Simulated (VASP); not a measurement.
Write the native input for VASP 6.6.1 that does the following.

```
Task                   : single point
Functional             : PBEsol
Potentials or basis    : VASP PAW PBE potentials, release 64 (N, Ti_sv, B)
Cutoff                 : 520 eV
k mesh                 : 12 × 12 × 1
Occupations            : gaussian, width 0.1 eV
Spin                   : no spin polarisation
Dipole correction      : yes
Further INCAR settings : ALGO = Normal; EDIFF = 1e-07; NBANDS = 49
```

The structure of Ti4BN5 lies in POSCAR:

```
Ti4BN5
1.0
    2.9726300482      0.0000000000      0.0000000000
   -1.4863150241      2.5743731378      0.0000000000
    0.0000000000      0.0000000000     28.7085690827
N Ti B
5 4 1
Direct
    0.3333333334      0.6666666667      0.2960788459
    0.0000000000      0.0000000000      0.3806230202
    0.6669421082      0.3338842165      0.4649271107
    0.3337471211      0.6674942421      0.5499526740
    0.0004808163      0.0009616326      0.6312334521
    0.6666666667      0.3333333333      0.3383509330
    0.3333333334      0.6666666667      0.4228951074
    0.0003871943      0.0007743886      0.5078214712
    0.6671385509      0.3342771018      0.5910938608
    0.0006352143      0.0012704286      0.6786097490
```

These files were run (other wordings do the same):

INCAR

```
SYSTEM = Ti4BN5
PREC = Accurate ; ENCUT = 520
EDIFF = 1E-7 ; ISMEAR = 0
SIGMA = 0.1 ; LREAL = .False.
LASPH = .True. ; NELM = 100
ALGO = Normal ; ISIF = 2
LWAVE = .False. ; LCHARG = .False.
LDIPOL = .True. ; IDIPOL = 3
DIPOL = 0.5 0.5 0.486 ; GGA = PS
NBANDS = 49
```

KPOINTS

```
Automatic mesh
0
Gamma
  12 12 1
  0 0 0
```

Potentials or basis: VASP PAW PBE potentials, release 64 (N, Ti_sv, B).

Command:

```console
$ cat potpaw_PBE.64/N/POTCAR potpaw_PBE.64/Ti_sv/POTCAR potpaw_PBE.64/B/POTCAR > POTCAR
$ mpirun -np 1 vasp_std > vasp.out
```

It gave:

- Largest force: 5.731 eV/Å
- Band gap on the k mesh: zero (bands 38 and 39 overlap by 0.70 eV)

Caveat: the PAW data sets were made with another functional, which shifts forces and pressure a little.

It took 42 min on 1 thread of Intel Xeon 8259CL, with other jobs on the host, peak memory 0.59 GiB.
